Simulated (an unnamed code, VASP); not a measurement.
# Cross-check of BeTe between VASP and the unnamed code

Aim: how closely do two programs agree when they are given the same cell, functional and k mesh?

Calculated with the unnamed code; plane waves, with VASP 6.6.1 beside it; band structure at HSE06.

The database entry behind the starting cell differs from later determinations by our own check (an axis about 1.5 % short against later determinations), so it need not match the best structure at ambient conditions.

**1. The starting structure**

It takes space group F-43m (No. 216, cubic). The conventional cell has a = 5.540 Å, b = 5.540 Å, c = 5.540 Å, α = 90.00°, β = 90.00°, γ = 90.00°. Nearest to Te lie 4 Be at 2.40 Å. Nearest to Be lie 4 Te at 2.40 Å. Farther neighbours and most contacts between anions are not listed.

Structure file:

```cif
data_structure
_symmetry_space_group_name_H-M 'P 1'
_symmetry_Int_Tables_number 1
_cell_length_a 3.9174
_cell_length_b 3.9174
_cell_length_c 3.9174
_cell_angle_alpha 60.000
_cell_angle_beta 60.000
_cell_angle_gamma 60.000
_cell_volume 42.51
loop_
_atom_site_label
_atom_site_type_symbol
_atom_site_fract_x
_atom_site_fract_y
_atom_site_fract_z
_atom_site_occupancy
Te1 Te 0.75000 0.75000 0.75000 1
Be2 Be 0.00000 0.00000 0.00000 1
```

**2. The unnamed code: band structure, HSE06**

The unnamed code runs on its default PAW (the set named soft_2) files.

The same path points are solved in both programs, so levels can be compared one by one.

input.yaml

```yaml
crystal:
  lattice:
    - [0.0, 2.77, 2.77]
    - [2.77, 0.0, 2.77]
    - [2.77, 2.77, 0.0]
  atoms:
    - { symbol: Te, position: [0.75, 0.75, 0.75] }
    - { symbol: Be, position: [0.0, 0.0, 0.0] }
hamiltonian:
  xc: { exchange: pbe, correlation: pbe, exx: { coeff: 0.25, omega: 0.2 } }
  pseudopotentials: { kind: paw }
kpoints:
  mp_grid: { grid: [5, 5, 5] }
  band_path:
    path:
      - [0.0, 0.0, 0.0]
      - [0.5, 0.0, 0.5]
      - [0.5, 0.22222, 0.72222]
      - [0.40278, 0.34722, 0.75]
      - [0.125, 0.125, 0.25]
      - [0.27778, 0.27778, 0.27778]
      - [0.55556, 0.38889, 0.55556]
      - [0.58333, 0.25, 0.66667]
      - [0.5, 0.30556, 0.69444]
      - [0.48611, 0.48611, 0.52778]
      - [0.625, 0.25, 0.625]
      - [0.5, 0.0, 0.5]
    npoints: 1
scf:
  occupations: { method: gaussian, width: 0.03 }
  n_extra_bands: 7
output:
  forces: true
  stress: true
  eigenvalues: true
```

The run is started by

```sh
> dft run input.yaml --threads 4 --pin off --max-ram 9216MiB --backend cpu --events-out ev --progress --plain --runs-dir out
```

Numbers of over 12 decimals in the logs are rounded to 6 here.

What it wrote:

```text
Warning: output.stress: scf.convergence.dr2_threshold = 1e-7 eV (the SCF's general default) is looser than the 2e-10 eV advised for a printed stress (1e-10 eV for each atom of the cell: 2). What an SCF threshold leaves in a stress goes as its square root, and in the free energy as the threshold itself, and one threshold admits the most on a small cell: [figures from the program's tests cut] Set scf.convergence.dr2_threshold to 2e-10 eV or tighter. The threshold is an SCF's pass mark: one that does not reach it within its budget of iterations ends unconverged, or closes short of it on a stop that the run arms, and scf.convergence.dr2_threshold's page says what that costs each kind of run
Warning: output.stress: scf.exx.energy_threshold = 1e-6 eV is looser than the 2e-8 eV advised for a stress under a hybrid functional (1e-8 eV for each atom of the cell: 2). Every SCF of the exchange loop can meet its threshold on dr2 while the loop round them stops early: no threshold on dr2 bounds what that leaves in the stress. Set scf.exx.energy_threshold to 2e-8 eV or tighter. The threshold is the loop's pass mark: a loop that does not reach it within its budget of cycles ends unconverged, and scf.exx.energy_threshold's page has the law
scf.n_extra_bands = 7 over 9 filled bands (N_el = 18.0): the run solves 16 bands
Engine: dft, aarch64-unknown-linux-gnu
Pseudopotentials: kind: paw
Pseudopotential: Te, paw, valence charge 16, recommended cutoff 420 eV (normal), Te.paw
Pseudopotential: Be, paw, valence charge 2, recommended cutoff 420 eV (normal), Be.paw
Functional definition: unnamed
  parameter a_1 = 0.25
  parameter omega_1 = 0.2/angstrom
  exchange = pbe_x + (-a_1)*pbe_x_sr(omega_1) + a_1*exact_x_sr(omega_1)
  correlation = pbe_c
Crystal: 2 atoms, lattice volume = 42.508 Å³
Basis set: ecut = 420 eV, 869 PW (Γ), exchange–correlation on 54×54×54 points (8 copies of the dense FFT grid, shifted against one another)
Bands: 16, of which v1, the nominal top of the filled ones, is band 9 counted from 1 (8 counted from 0)
Symmetry: 24 space group operations
Space group: F-43m (ITA 216), of the structure as read, at distance tolerance 3.5e-5 Å
k-points: 10 of 125 (time reversal used)
Non-local potential: Te, projectors of the file, l = 0: 2, l = 1: 2, l = 2: 2, l = 3: 2
Non-local potential: Be, projectors of the file, l = 0: 2, l = 1: 2, l = 2: 1
PAW form: soft (Blöchl's): semilocal exchange-correlation on the pseudo side does not see the compensation charge
PAW frozen core: Te, regenerated for the run's functional, and the local potential with it (the file was generated under x = pbe(κ = 0.804, μ = 0.219515), c = pbe(β = 0.066725))
PAW frozen core: Be, regenerated for the run's functional, and the local potential with it (the file was generated under x = pbe(κ = 0.804, μ = 0.219515), c = pbe(β = 0.066725))
PAW one-centre angular grid: Te, 590 points (default); XC on 64 Gauss nodes
PAW one-centre angular grid: Be, 110 points (default); XC on 64 Gauss nodes
Initial density: superposition of atomic densities (neutral atoms: chi_scale 0, normalization atom), corrected by the library's trained network
Initial wavefunctions: pseudopotential atomic-orbital guess
Functional: x = pbe(κ = 0.804, μ = 0.219515), c = pbe(β = 0.066725), warm-up for x = pbe(κ = 0.804, μ = 0.219515) + 0.25 (exact − pbe) at short range (hse, ω = 0.2 Å⁻¹), c = pbe(β = 0.066725)
SCF iter   1: F=—  HF=-7073.384374 eV  |F-HF|=—  |Δ(HF+E_count)|=         —  Δρ=4.69e-4  dr2=5.88e-5  ethr=1.77e-3  ⟨swp⟩=2.0  Hψ=1173  notcnv=0
preconditioner: auto → none  [insulator: Δε(μ)=1.983 eV  Ē_g=12.898 eV  σ=0.030 eV  W_gap=1.00  n_scr=14 (ndim 8)  ℏωp=16.1 eV  f_vac=0.007  D(μ)=0.00/eV (n_scr^D=0)]
SCF iter   2: F=-7073.384495 eV  HF=-7073.384464 eV  |F-HF|=3.10e-5  |Δ(HF+E_count)|=   8.97e-5  Δρ=2.27e-4  dr2=8.85e-6  ethr=3.27e-7  ⟨swp⟩=3.9  Hψ=352  notcnv=0  defer=1
SCF 1 stopped early in 2 iterations: F = -7073.384495 eV  dr2 = 8.85e-6
  greatest PAW one-centre occupation: 0.998 electrons in one spin orbital (limit 2), on the Te atom at site 0 (counted from 0), in its partial waves of l = 2
Initial density: handed on by an earlier stage of this run
Initial wavefunctions: those handed on with the density
Functional: x = pbe(κ = 0.804, μ = 0.219515) + 0.25 (exact − pbe) at short range (hse, ω = 0.2 Å⁻¹), c = pbe(β = 0.066725)
Exchange kernel: α = 0.2500, screened, ω = 0.2000 Å⁻¹, Wigner–Seitz truncation, v(0) = 1125.2868 eV·Å³, q-mesh 5×5×5, nearest image of the exchange supercell L = 19.59 Å, pair-density grid 15×15×15, without the augmentation charges, whose exchange is taken in its separable form by FFT convolution over the k-point mesh (sized by the pseudopotential files, 24×24×24 at the most), smooth part of the exact exchange by density-matrix convolution
Frozen-core exchange: fock
SCF iter   1: F=—  HF=-7078.148936 eV  |F-HF|=—  |Δ(HF+E_count)|=         —  Δρ=3.23e-3  dr2=4.57e-3  ethr=4.92e-7  ⟨swp⟩=8.0  Hψ=820  notcnv=0
preconditioner: auto → none  [insulator: Δε(μ)=2.664 eV  Ē_g=14.430 eV  σ=0.030 eV  W_gap=1.00  n_scr=14 (ndim 8)  ℏωp=16.1 eV  f_vac=0.007  D(μ)=0.00/eV (n_scr^D=0)]
SCF iter   2: F=—  HF=-7078.147345 eV  |F-HF|=—  |Δ(HF+E_count)|=   1.59e-3  Δρ=1.35e-3  dr2=4.83e-4  ethr=4.92e-7  ⟨swp⟩=4.0  Hψ=454  notcnv=0
SCF iter   3: F=—  HF=-7078.149126 eV  |F-HF|=—  |Δ(HF+E_count)|=   1.78e-3  Δρ=7.45e-4  dr2=1.19e-4  ethr=4.92e-7  ⟨swp⟩=4.0  Hψ=400  notcnv=0
SCF iter   4: F=—  HF=-7078.149101 eV  |F-HF|=—  |Δ(HF+E_count)|=   2.57e-5  Δρ=2.34e-4  dr2=1.35e-5  ethr=4.92e-7  ⟨swp⟩=2.0  Hψ=252  notcnv=0
iter 5 solved again at ethr=3.88e-10 eV; its pass at ethr=5.54e-8 eV (dr2=6.98e-8 eV) is discarded
SCF iter   5: F=-7078.149100 eV  HF=-7078.149100 eV  |F-HF|=2.30e-7  |Δ(HF+E_count)|=   3.16e-7  Δρ=1.70e-5  dr2=1.41e-6  ethr=3.88e-10  ⟨swp⟩=4.5  Hψ=784  notcnv=0  defer=1
SCF 2 stopped early in 5 iterations: F = -7078.149100 eV  dr2 = 1.41e-6
hybrid outer 1: dexx = +2.202e-3 eV, tail = 4.70e-5 eV
Exchange kernel: α = 0.2500, screened, ω = 0.2000 Å⁻¹, Wigner–Seitz truncation, v(0) = 1125.2868 eV·Å³, q-mesh 5×5×5, nearest image of the exchange supercell L = 19.59 Å, pair-density grid 15×15×15, without the augmentation charges, whose exchange is taken in its separable form by FFT convolution over the k-point mesh (sized by the pseudopotential files, 24×24×24 at the most), smooth part of the exact exchange by density-matrix convolution
Frozen-core exchange: fock
SCF iter   1: F=—  HF=-7078.149244 eV  |F-HF|=—  |Δ(HF+E_count)|=         —  Δρ=4.39e-5  dr2=1.32e-6  ethr=1.31e-6  ⟨swp⟩=3.3  Hψ=334  notcnv=0
preconditioner: auto → none  [insulator: Δε(μ)=2.680 eV  Ē_g=14.424 eV  σ=0.030 eV  W_gap=1.00  n_scr=14 (ndim 8)  ℏωp=16.1 eV  f_vac=0.009  D(μ)=0.00/eV (n_scr^D=0)]
SCF iter   2: F=—  HF=-7078.149243 eV  |F-HF|=—  |Δ(HF+E_count)|=   1.23e-7  Δρ=1.97e-5  dr2=1.38e-7  ethr=5.93e-9  ⟨swp⟩=3.6  Hψ=347  notcnv=0
SCF iter   3: F=—  HF=-7078.149244 eV  |F-HF|=—  |Δ(HF+E_count)|=   2.95e-7  Δρ=8.11e-6  dr2=2.98e-8  ethr=5.20e-10  ⟨swp⟩=3.4  Hψ=316  notcnv=0  defer=1
SCF iter   4: F=-7078.149244 eV  HF=-7078.149244 eV  |F-HF|=1.79e-10  |Δ(HF+E_count)|=   1.02e-8  Δρ=1.39e-6  dr2=8.07e-10  ethr=1.49e-10  ⟨swp⟩=3.2  Hψ=302  notcnv=0  defer=1
SCF 3 converged in 4 iterations: F = -7078.149244 eV  dr2 = 8.07e-10
  Residual-converged pass: ⟨swp⟩=3.0  Hψ=333  notcnv=0  max |occ|·‖R‖ = 2.4e-6 eV (tolerance 2.4e-6 eV)  dr2=7.61e-10  dr2_onsite=3.02e-11  max |Δocc| = 0.0e0
hybrid outer 2: dexx = +4.012e-7 eV, tail = 9.76e-9 eV, Δε = 2.66e-3 eV (about 8.57e-5 eV left of the loop's levels)
NSCF: frozen V_eff on 12 k-points
hybrid SCF converged: 2 outer / 9 inner (+2 warm-up), last move |dexx| = 4.01e-7 eV, tail = 9.76e-9 eV
Stability not checked: this state was not tested for a lower state beside it, because the functional holds exact exchange (a hybrid, or Hartree-Fock), whose exchange loop this test does not read (fock_operator; see scf.lower_state_search)
Free energy (F): -7078.149244 eV
Frozen-core exchange: fock
Harris-Foulkes:  -7078.149244 eV  (|F-HF|=1.79e-10)
Internal energy: -7078.149244 eV  (E = F + TS)
E sigma→0 (E₀):  -7078.149244 eV
Fermi energy:    8.977554 eV
--- Per-component energies (eV) ---
  E_band       = -293.407708
  E_kinetic    = 201.003035
  E_local      = -1325.984023  (includes V_loc(G=0)·N_el)
  E_nonlocal   = -306.478237
  E_hartree    = 841.183587
  E_xc         = -116.364843
  E_vxc        = -100.905336  (∫ρ·V_xc dr)
  E_exx        = -48.364272  (= α·E_x^exact, valence–valence)
  E_paw        = -4707.039510  (= ΣΔE_a)
  E_vpaw       = -346.682279  (= ΣTr[D̂ρ^β])
  E_aug_tail   = -0.000216  (compensation charges beyond the density's cutoff)
  E_ewald      = -1615.915793
  E_core_change = -0.188974  (= ΣΔE_core)
  E_smearing   = -0.000000  (= −TS)
  E_closure    = 0.000002  (closes the sum)
  Σ components = -7078.149244   (vs F -7078.149244, Δ=0.00e0)
--- Forces (eV/Å), atoms counted from 1 ---
  atom   1  Te    -0.00000000     0.00000000    -0.00000000
  atom   2  Be    -0.00000000     0.00000000     0.00000000
  max |Σ_I F_I| component: 3.46e-16 eV/Å
--- Stress (GPa, compression-positive) ---
        3.369677       0.000000      -0.000000
       -0.000000       3.369677       0.000000
       -0.000000       0.000000       3.369677
  P = ⅓ Tr σ = 3.3697 GPa (33.697 kbar)
--- Band table (eV; the first three rows and the last of 10) ---
  k-point 0: bands = [... 5 lower, -6.2223, 7.6377, 7.6377, 7.6377, 12.0829, 12.0829, 12.0829, 12.8410, ... 3 higher]
  k-point 1: bands = [... 5 lower, -5.7791, 4.7719, 7.0643, 7.0643, 12.0311, 12.8691, 12.8691, 15.3424, ... 3 higher]
  k-point 2: bands = [... 5 lower, -4.7887, 1.6918, 6.4144, 6.4144, 11.7496, 13.1539, 13.1539, 16.5247, ... 3 higher]
  k-point 9: bands = [... 5 lower, -4.1032, 2.2668, 3.5522, 4.6279, 12.9584, 13.4834, 14.2602, 17.2816, ... 3 higher]
```

Elapsed: 29 s, on 4 threads of Arm Neoverse V1, shared host; peak memory 0.83 GiB; 1.8 min of CPU time.

(Part 1 of 2 ends here.)

[Lines on the potential files, build, host, timing and source positions are cut from VASP's logs without a mark.]

[Logs are printed without paths, hosts, clocks, repeated set-up lines and the standing remarks that a program may print on its own settings, such as how far it seeks lower states.]

[Hosts, paths, dates, database ids (printed as entryN), source tags and the programs' standing remarks are cut or masked in the printed files.]
